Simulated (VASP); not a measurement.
# LaMnSi2 (Cmcm) in VASP: single point with PBEsol

Aim: the single point of LaMnSi2 with PBEsol.

All numbers are computed with VASP 6.6.1; they aren't measurements. Logs are shortened: lines on timing, memory, paths and dates and some standing lists are left out, and cuts for length are marked.

## 1. The structure

The structure is orthorhombic, space group Cmcm (No. 63). The conventional cell has a = 4.191 Å, b = 17.680 Å, c = 4.073 Å, α = 90.00°, β = 90.00°, γ = 90.00°. La (site symmetry m2m) has 10 Si at 3.11 to 3.38 Å and 4 Mn at 3.28 to 3.30 Å as nearest neighbours. Mn (site symmetry m2m) has 4 Si at 2.33 to 2.42 Å as nearest neighbours. Si (site symmetry m2m) has 3 Si at 2.46 to 2.58 Å as nearest neighbours. Si (site symmetry m2m) is surrounded by 4 Mn at 2.33 to 2.42 Å and 1 Si at 2.46 Å.

## 2. Single point, PBEsol, collinear spin, typed start

Input file INCAR:

```
ALGO = Normal
EDIFF = 1E-6
ENCUT = 520
GGA = PS
ISIF = 2
ISMEAR = -1
ISPIN = 2
KPAR = 4
LASPH = True
LCHARG = False
LMAXMIX = 6
LORBIT = 11
LREAL = False
LWAVE = False
MAGMOM = 0 0 3.5 3.5 0 0 0 0
NBANDS = 46
NELM = 150
PREC = Accurate
SIGMA = 0.1
```

Input file KPOINTS:

```
k-points
0
Gamma
  8 8 8
```

Input file POSCAR:

```
LaMnSi2
1.0
    2.0955000000     -8.8400000000      0.0000000000
    2.0955000000      8.8400000000      0.0000000000
    0.0000000000      0.0000000000      4.0730000000
La Mn Si
2 2 4
Direct
    0.8948000000      0.1052000000      0.2500000000
    0.1052000000      0.8948000000      0.7500000000
    0.2522000000      0.7478000000      0.2500000000
    0.7478000000      0.2522000000      0.7500000000
    0.5450000000      0.4550000000      0.2500000000
    0.4550000000      0.5450000000      0.7500000000
    0.6840000000      0.3160000000      0.2500000000
    0.3160000000      0.6840000000      0.7500000000
```

Potentials or basis: VASP PAW PBE potentials, release 64 (La, Mn_pv, Si).

Command:

```sh
$ cat potpaw_PBE.64/La/POTCAR potpaw_PBE.64/Mn_pv/POTCAR potpaw_PBE.64/Si/POTCAR > POTCAR
$ mpirun -np 4 vasp_std > vasp.out
```

OUTCAR:

```text
EDIFF = 1E-6
   ENCUT = 520
   GGA = PS
   ISIF = 2
   ISMEAR = -1
   ISPIN = 2
   LASPH = True
   LORBIT = 11
   LREAL = False
   NELM = 150
   PREC = Accurate

 ion  position               nearest neighbor table
   1  0.895  0.105  0.250-   6 3.11   6 3.11   6 3.11   6 3.11   8 3.24   8 3.24   8 3.24   8 3.24
                             3 3.28   3 3.28   4 3.30   4 3.30   5 3.38   5 3.38
   2  0.105  0.895  0.750-   5 3.11   5 3.11   5 3.11   5 3.11   7 3.24   7 3.24   7 3.24   7 3.24
                             4 3.28   4 3.28   3 3.30   3 3.30   6 3.38   6 3.38
   3  0.252  0.748  0.250-   8 2.33   8 2.33   7 2.42   7 2.42   4 2.92   4 2.92   4 2.92   4 2.92
                             1 3.28   1 3.28   2 3.30   2 3.30
   4  0.748  0.252  0.750-   7 2.33   7 2.33   8 2.42   8 2.42   3 2.92   3 2.92   3 2.92   3 2.92
                             2 3.28   2 3.28   1 3.30   1 3.30
   5  0.545  0.455  0.250-   7 2.46   6 2.58   6 2.58   2 3.11   2 3.11   2 3.11   2 3.11   1 3.38
                             1 3.38
   6  0.455  0.545  0.750-   8 2.46   5 2.58   5 2.58   1 3.11   1 3.11   1 3.11   1 3.11   2 3.38
                             2 3.38
   7  0.684  0.316  0.250-   4 2.33   4 2.33   3 2.42   3 2.42   5 2.46   2 3.24   2 3.24   2 3.24
                             2 3.24
   8  0.316  0.684  0.750-   3 2.33   3 2.33   4 2.42   4 2.42   6 2.46   1 3.24   1 3.24   1 3.24
                             1 3.24

  LATTYP: Found a base centered orthorhombic cell.
 ALAT       =     4.1910000000
 B/A-ratio  =     4.2185635886
 C/A-ratio  =     0.9718444285

  Lattice vectors:

 A1 = (   2.0955000000,  -8.8400000000,   0.0000000000)
 A2 = (   2.0955000000,   8.8400000000,   0.0000000000)
 A3 = (   0.0000000000,   0.0000000000,   4.0730000000)

Analysis of symmetry for initial positions (statically):
=====================================================================
 Subroutine PRICEL returns:
 Original cell was already a primitive cell.

 Routine SETGRP: Setting up the symmetry group for a
 base centered orthorhombic supercell.

 Subroutine GETGRP returns: Found  8 space group operations
 (whereof  4 operations were pure point group operations)
 out of a pool of  8 trial point group operations.

The static configuration has the point symmetry C_2h.
 The point group associated with its full space group is D_2h.

Analysis of symmetry for dynamics (positions and initial velocities):
=====================================================================
 Subroutine PRICEL returns:
 Original cell was already a primitive cell.

 Routine SETGRP: Setting up the symmetry group for a
 base centered orthorhombic supercell.

 Subroutine GETGRP returns: Found  8 space group operations
 (whereof  4 operations were pure point group operations)
 out of a pool of  8 trial point group operations.

The dynamic configuration has the point symmetry C_2h.
 The point group associated with its full space group is D_2h.

Analysis of structural, dynamic, and magnetic symmetry:
=====================================================================
 Subroutine PRICEL returns:
 Original cell was already a primitive cell.

 Routine SETGRP: Setting up the symmetry group for a
 base centered orthorhombic supercell.

 Subroutine GETGRP returns: Found  8 space group operations
 (whereof  4 operations were pure point group operations)
 out of a pool of  8 trial point group operations.

The overall configuration has the point symmetry C_2h.
 The point group associated with its full space group is D_2h.

 Subroutine INISYM returns: Found  8 space group operations
 (whereof  4 operations are pure point group operations),
 and found     1 'primitive' translations

----------------------------------------------------------------------------------------

                                     Primitive cell

  volume of cell :     150.8983

  direct lattice vectors                    reciprocal lattice vectors
     2.095500000 -8.840000000  0.000000000     0.238606538 -0.056561086  0.000000000
     2.095500000  8.840000000  0.000000000     0.238606538  0.056561086  0.000000000
     0.000000000  0.000000000  4.073000000     0.000000000  0.000000000  0.245519273

  length of vectors
     9.084972221  9.084972221  4.073000000     0.245218752  0.245218752  0.245519273

  position of ions in fractional coordinates (direct lattice)
     0.894800000  0.105200000  0.250000000
     0.105200000  0.894800000  0.750000000
     0.252200000  0.747800000  0.250000000
     0.747800000  0.252200000  0.750000000
     0.545000000  0.455000000  0.250000000
     0.455000000  0.545000000  0.750000000
     0.684000000  0.316000000  0.250000000
     0.316000000  0.684000000  0.750000000

  ion indices of the primitive-cell ions
   primitive index   ion index
                 1           1
                 2           2
                 3           3
                 4           4
                 5           5
                 6           6
                 7           7
                 8           8

----------------------------------------------------------------------------------------

 KPOINTS: k-points

Automatic generation of k-mesh.
 Grid dimensions read from file:
 generate k-points for:    8    8    8

 Generating k-lattice:

  Cartesian coordinates                     Fractional coordinates (reciprocal lattice)
     0.029825817 -0.007070136  0.000000000     0.125000000 -0.000000000  0.000000000
     0.029825817  0.007070136  0.000000000    -0.000000000  0.125000000  0.000000000
     0.000000000  0.000000000  0.030689909     0.000000000  0.000000000  0.125000000

  Length of vectors
     0.030652344  0.030652344  0.030689909

  Shift w.r.t. Gamma in fractional coordinates (k-lattice)
     0.000000000  0.000000000  0.000000000

 Subroutine IBZKPT returns following result:
 ===========================================

 Found    105 irreducible k-points:

 Following reciprocal coordinates:
            Coordinates               Weight
  0.000000  0.000000  0.000000      1.000000
  0.125000  0.000000  0.000000      4.000000
  0.250000  0.000000  0.000000      4.000000
  0.375000 -0.000000  0.000000      4.000000
  0.500000  0.000000  0.000000      2.000000
  0.125000  0.125000  0.000000      2.000000
[... 16 lines left out ...]
  0.125000  0.000000  0.125000      8.000000
  0.250000  0.000000  0.125000      8.000000
 [... further k-points ...]
   k-points           NKPTS =    105   k-points in BZ     NKDIM =    105   number of bands    NBANDS=     46
   number of dos      NEDOS =    301   number of ions     NIONS =      8
   total plane-waves  NPLWV = 147000
   dimension x,y,z NGX =    70 NGY =   70 NGZ =   30
   dimension x,y,z NGXF=   140 NGYF=  140 NGZF=   60
   ions per type =               2   2   4
   NGX,Y,Z   is equivalent  to a cutoff of  12.81, 12.81, 12.24 a.u.
   NGXF,Y,Z  is equivalent  to a cutoff of  25.62, 25.62, 24.49 a.u.
 SYSTEM =  unknown system
   PREC   = accura    normal or accurate (medium, high low for compatibility)
   ISTART =      0    job   : 0-new  1-cont  2-samecut
   ICHARG =      2    charge: 1-file 2-atom 10-const
   ISPIN  =      2    spin polarized calculation?
   LNONCOLLINEAR =      F non collinear calculations
   LSORBIT =      F    spin-orbit coupling
   LASPH  =      T    aspherical Exc in radial PAW
   ENCUT  =  520.0 eV  38.22 Ry    6.18 a.u.  16.89 16.89  7.57*2*pi/ulx,y,z
   NELM   =    150;   NELMIN=  2; NELMDL= -5     # of ELM steps
   EDIFF  = 0.1E-05   stopping-criterion for ELM
   LREAL  =      F    real-space projection
   EDIFFG = 0.1E-04   stopping-criterion for IOM
   NSW    =      0    number of steps for IOM
   IBRION =     -1    ionic relax: 0-MD 1-quasi-New 2-CG
   NFREE  =      0    steps in history (QN), initial steepest desc. (CG)
   ISIF   =      2    stress and relaxation
   ISYM   =      2    0-nonsym 1-usesym 2-fastsym
   POTIM  = 0.5000    time-step for ionic-motion
   TEBEG  =    0.0;   TEEND  =   0.0 temperature during run
   PSTRESS=    0.0 pullay stress
   NELECT =      64.0000    total number of electrons
   NUPDOWN=      -1.0000    fix difference up-down
   EMIN   =  10.00;   EMAX   =-10.00  energy-range for DOS
   EFERMI =   0.00;   METHOD = LEGACY
   ISMEAR =    -1;   SIGMA  =   0.10  broadening in eV -4-tet -1-fermi 0-gaus
   EFERMI_NEDOS =   21; number of points for ismear=-14 and -15
   IALGO  =     38    algorithm
   IMIX   =      4    mixing-type and parameters
     AMIX     =   0.40;   BMIX     =  1.00
     AMIX_MAG =   1.60;   BMIX_MAG =  1.00
  volume/ion in A,a.u.               =      18.86       127.29
  Fermi-wavevector in a.u.,A,eV,Ry     =   1.230005  2.324372 20.584406  1.512911
  Thomas-Fermi vector in A             =   2.364870
   LORBIT       =     11    0 simple, 1 ext, 2 COOP (PROOUT), +10 PAW based schemes
   GGA     = PS    functional components
   LHFCALC =     F    Hartree Fock is set to
   AEXX    =    0.0000 exact exchange contribution
   IVDW    =     0    specifies the selected vdW correction
   LEPSILON=     F    determine dielectric tensor
   LRPA    =     F    only Hartree local field effects (RPA)
 spin polarized calculation
  energy-cutoff  :      520.00
  volume of cell :      150.90
 maximum number of plane-waves:      4097
 NGX is ok and might be reduce to    70
   NGX = 33   NGY = 33   NGZ = 15

 number of electron      64.0000012 magnetization       3.3533724

 Free energy of the ion-electron system (eV)
  ---------------------------------------------------
  ext. energy  EPLUGINS =         0.00000000
  ---------------------------------------------------
  free energy    TOTEN  =       -57.96199778 eV

  energy without entropy =      -57.81830175  energy(sigma->0) =      -57.89014977

 E-fermi :   8.6575     XC(G=0): -11.0189

 val. band max:        8.6527484661   @ k =   0.5000   0.5000   0.2500
 cond. band min:       8.6577104607   @ k =   0.5000   0.3750   0.2500
 fundamental gap:      0.0049619945
 Fermi energy:         8.6575454679

 spin component 1

 k-point     1 :       0.0000    0.0000    0.0000
  band No.  band energies     occupation
      1     -39.8748      1.00000
      2     -39.8224      1.00000
      3     -39.8035      1.00000
      4     -39.7554      1.00000
      5     -39.6928      1.00000
      6     -39.6774      1.00000
[... 1117 lines left out ...]
     43      11.2476      0.00000
     44      11.3265      0.00000

 [... further k-points ...]

 spin component 2

 k-point     1 :       0.0000    0.0000    0.0000
  band No.  band energies     occupation
      1     -38.0746      1.00000
      2     -38.0306      1.00000
      3     -38.0011      1.00000
      4     -37.9519      1.00000
      5     -37.8307      1.00000
      6     -37.8135      1.00000
[... 1117 lines left out ...]
     43      11.3310      0.00000
     44      11.3825      0.00000

 [... further k-points ...]

 [bands above 44 left out]

------------------------ aborting loop because EDIFF is reached ----------------------------------------

  FORCE on cell =-STRESS in cart. coord.  units (eV):
  Direction    XX          YY          ZZ          XY          YZ          ZX
  --------------------------------------------------------------------------------------
  -------------------------------------------------------------------------------------
  Total       -4.6613762     -3.6297771     -4.0637406      0.0000000      0.0000000      0.0000000
  in kB      -49.4926148    -38.5395110    -43.1471613      0.0000000      0.0000000      0.0000000
  external PRESSURE =     -43.7264291 kB  Pullay stress =       0.0000000 kB

 VOLUME and BASIS-vectors are now :
 -----------------------------------------------------------------------------
  energy-cutoff  :      520.00
  volume of cell :      150.90
      direct lattice vectors                 reciprocal lattice vectors
     2.095500000 -8.840000000  0.000000000     0.238606538 -0.056561086  0.000000000
     2.095500000  8.840000000  0.000000000     0.238606538  0.056561086  0.000000000
     0.000000000  0.000000000  4.073000000     0.000000000  0.000000000  0.245519273

 POSITION                                       TOTAL-FORCE (eV/Angst)
 -----------------------------------------------------------------------------------
      2.09550     -6.98006      1.01825         0.000000     -0.179434     -0.000000
      2.09550      6.98006      3.05475         0.000000      0.179434      0.000000
      2.09550      4.38110      1.01825         0.000000      0.476260     -0.000000
      2.09550     -4.38110      3.05475         0.000000     -0.476260     -0.000000
      2.09550     -0.79560      1.01825         0.000000      1.470377     -0.000000
      2.09550      0.79560      3.05475         0.000000     -1.470377     -0.000000
      2.09550     -3.25312      1.01825         0.000000     -0.147558      0.000000
      2.09550      3.25312      3.05475         0.000000      0.147558     -0.000000
 -----------------------------------------------------------------------------------
    total drift:                               -0.000000     -0.000000      0.000000

  FREE ENERGIE OF THE ION-ELECTRON SYSTEM (eV)
  ---------------------------------------------------
  free  energy   TOTEN  =       -57.9619977845 eV

  energy  without entropy=      -57.8183017463  energy(sigma->0) =      -57.89014977

 total charge

# of ion       s       p       d       f       tot
--------------------------------------------------
    1        2.034   5.628   0.793   0.132   8.587
    2        2.034   5.628   0.793   0.132   8.587
    3        0.328   6.311   5.158   0.000  11.797
    4        0.328   6.311   5.158   0.000  11.797
    5        0.772   0.861   0.000   0.000   1.633
    6        0.772   0.861   0.000   0.000   1.633
    7        0.767   0.914   0.000   0.000   1.681
    8        0.767   0.914   0.000   0.000   1.681
--------------------------------------------------
tot          7.800  27.428  11.901   0.263  47.393

 magnetization (x)

# of ion       s       p       d       f       tot
--------------------------------------------------
    1       -0.002   0.002  -0.008  -0.005  -0.014
    2       -0.002   0.002  -0.008  -0.005  -0.014
    3        0.008   0.013   1.734   0.000   1.755
    4        0.008   0.013   1.734   0.000   1.755
    5       -0.005  -0.001   0.000   0.000  -0.006
    6       -0.005  -0.001   0.000   0.000  -0.006
    7       -0.013  -0.057   0.000   0.000  -0.071
    8       -0.013  -0.057   0.000   0.000  -0.071
--------------------------------------------------
tot         -0.024  -0.085   3.451  -0.010   3.331
```

It took 9.3 min on 4 MPI ranks of Intel Xeon 6975P-C (Granite Rapids), shared host; peak memory 1.3 GiB.

Results:

```yaml
Free_energy: -57.9620 eV
Pressure: -4.4 GPa
Largest_force: 1.470 eV/Å
Band_gap_on_the_k_mesh: none (metal or under the smearing width)
Net_moment: 3.35 μB per cell
Site_moments: La -0.01; Mn +1.75; Si -0.01, -0.07 μB
Valence_electrons_inside_the_program's_atomic_spheres: La 8.59; Mn 11.80; Si 1.63, 1.68
```

Forces in eV/Å, atoms in the order of the input:
```
La   0.000 -0.179  0.000
La   0.000  0.179  0.000
Mn   0.000  0.476  0.000
Mn   0.000 -0.476  0.000
Si   0.000  1.470  0.000
Si   0.000 -1.470  0.000
Si   0.000 -0.148  0.000
Si   0.000  0.148  0.000
```

Caveat: the PAW data sets were made with another functional, which shifts forces and pressure a little.
